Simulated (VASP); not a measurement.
# Cd₃Te₃Br: molecular dynamics with a thermostat, by thermostat

Cd₃Te₃Br, slab, 14 atoms in the cell. PBE, molecular dynamics; PAW potentials Cd, Te, Br (PBE set).

| Thermostat | Mean temperature (K) | Rise of the mean potential energy above the start (meV/atom) | Electronic steps per ionic step after the first |
|---|---|---|---|
| friction on the slab alone, molecule free | 571 | -53.4 | 4.0 |
| friction on all atoms | 442 | -56.2 | 4.0 |
| friction on the molecule alone | 667 | -51.3 | 4.0 |
| Nose-Hoover on all atoms | 296 | -66.5 | 4.6 |
| none (NVE) | 824 | -48.3 | 4.5 |

Limits: molecule and slab give off energy as they settle or react, and that heats the run; 309 fs of 14 atoms are too short for converged averages.

## Input of the first row

INCAR:
```
GGA = PE
PREC = Normal
ENCUT = 280
EDIFF = 1E-5
NELMIN = 4
NELM = 60
ALGO = Fast
LREAL = Auto
LASPH = True
ISMEAR = -1
SIGMA = 0.05
ISYM = 0
LWAVE = False
LCHARG = False
IBRION = 0
NSW = 206
POTIM = 1.5
TEBEG = 300
TEEND = 300
ISIF = 0
RANDOM_SEED = 43269 0 0
MDALGO = 3
LANGEVIN_GAMMA = 20 20 0
NCORE = 4
```

KPOINTS:
```
k-points
0
Monkhorst-Pack
  1 2 1
```

POSCAR:
```
Cd3Te3Br
1.0
    9.0651089348      0.0000000000      0.0000000000
    0.0000000000      6.4100000000      0.0000000000
    0.0000000000      0.0000000000     24.9165544674
Cd Te Br
6 6 2
Selective dynamics
Direct
    0.2500000000      0.5000000000      0.3210716799  F F F
    0.7500000000      0.5000000000      0.3210716799  F F F
    0.5000000000      0.0000000000      0.4120263597  T T T
    0.0000000000      0.0000000000      0.4120263597  T T T
    0.7500000000      0.5000000000      0.5029810395  T T T
    0.2500000000      0.5000000000      0.5029810395  T T T
    0.5000000000      0.2500000000      0.3210716799  F F F
    0.0000000000      0.2500000000      0.3210716799  F F F
    0.7500000000      0.7500000000      0.4120263597  T T T
    0.2500000000      0.7500000000      0.4120263597  T T T
    0.0000000000      0.2500000000      0.5029810395  T T T
    0.5000000000      0.2500000000      0.5029810395  T T T
    0.3750000000      0.8750000000      0.5776302051  T T T
    0.3750000000      0.8750000000      0.6733095657  T T T
```

Commands:
```
cat potpaw_PBE.64/Cd/POTCAR potpaw_PBE.64/Te/POTCAR potpaw_PBE.64/Br/POTCAR > POTCAR
mpirun -np 4 vasp_std > vasp.out
```

Changes of the last row against the first:
```
- MDALGO = 3
- LANGEVIN_GAMMA = 20 20 0
+ MDALGO = 1
+ ANDERSEN_PROB = 0.0
```

VASP 6.6.1 took 1006 s on 4 cores (Intel Xeon Platinum 8259CL @ 2.50GHz (Skylake/Cascade Lake)), a shared host.
